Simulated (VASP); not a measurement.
## FePb: energy above the fitted minimum against volume, fitted and tested on a withheld row

System: FePb, 1 Pb and 1 Fe in the cell, space group Pm-3m. It takes the structure of a Materials Project entry for MgZr (space group 221 there), with all of its atoms replaced by other elements, volume scaled by an estimate. From the study “FePb with LDA: from relaxation to properties”.

Method: Birch-Murnaghan fit, LDA; plane waves and PAW; invented cell (VASP 6.6.1). Spin-orbit coupling is left out, and with elements this heavy it would split and shift bands near the Fermi level. The k-sampling is coarse for a metal, so the Fermi level, moments, pressures and the shape of the cell carry errors. Only the typed magnetic starts were tried, so the magnetic ground state may differ and with it the other results. Modes at Γ alone can't show that the crystal is stable at other wave vectors. All values are for a static lattice at zero temperature.

Computed values, one withheld:

| volume (Å³/atom) | energy above the fitted minimum (eV/atom) |
| --- | --- |
| 15.838 | 0.01921 |
| 16.175 | 0.00900 |
| 16.512 | 0.00289 |
| 16.849 | 0.00005 |
| 17.186 | 0.00122 |
| 17.523 | ? |
| 17.86 | 0.01546 |

What energy above the fitted minimum should the row at volume = 17.523 Å³/atom hold? Fit a suitable law to the other rows.

**Law.** Energy against volume follows the Birch–Murnaghan form, which is a polynomial in the Eulerian strain: third order, a cubic in t = (V/16.849)^(−2/3) − 1. In symbols, E = c0 + c1 t + c2 t² + c3 t³, with energy above the fitted minimum in eV/atom.

**Fit.** Least squares on 6 rows gives c0 = 6.4975e-5, c1 = 0.0558301, c2 = 10.8174 and c3 = -32.6403.

| volume (Å³/atom) | t | computed | fit | computed − fit |
| --- | --- | --- | --- | --- |
| 15.838 | 0.042116 | 0.01921 | 0.019165 | 0.000045 |
| 16.175 | 0.02759 | 0.00900 | 0.009154 | -0.000154 |
| 16.512 | 0.01356 | 0.00289 | 0.002730 | 0.000160 |
| 16.849 | 0 | 0.00005 | 0.000065 | -0.000015 |
| 17.186 | -0.013116 | 0.00122 | 0.001267 | -0.000047 |
| 17.86 | -0.038103 | 0.01546 | 0.015449 | 0.000011 |

The slope vanishes at t = -0.002551, so the minimum lies at V = 16.849 × (1 + t)^(−3/2) = 16.91 Å³/atom. There B = V d²E/dV² = (4/9)(1 + t)² (d²E/dt²) / V = 92.7 GPa.

**Prediction.** At volume = 17.523 Å³/atom, t = -0.02581, so the law predicts 0.006391 eV/atom. The computed value is 0.00642 eV/atom, 0.000029 above the prediction. The row lies between fitted rows, so this is an interpolation. The miss is smaller than the rms residual of the fit, 0.000095.

Wall times in the study that this comes from, which may hold more runs than are used here (VASP, LDA, spin-polarised, FePb, 2 atoms, cutoff 400 eV), all on 1 MPI rank of AMD EPYC 7R43 (Zen 3), shared host:

| run | k-mesh | runs | wall time |
| --- | --- | --- | --- |
| cell relaxation | 5×5×5 | 1 | 18 s |
| cell relaxation | 7×7×7 | 2 | 23 to 58 s each |
| SCF | 7×7×7 | 6 | 19 to 26 s each |
| SCF and bands | 7×7×7 | 1 | 2 min |
| SCF and DOS | 10×10×10 | 1 | 94 s |
| DFPT phonons | 7×7×7 | 1 | 2.4 min |

[Hosts, paths, dates, database ids (printed as entryN), source tags and the programs' standing remarks are cut or masked in the printed files.]

[A measured line is paired with the nearest computed mode of its activity, which favours agreement.]

[In band tables of VASP the shares of atoms and orbitals are scaled to a sum of 1 inside the atoms' spheres.]
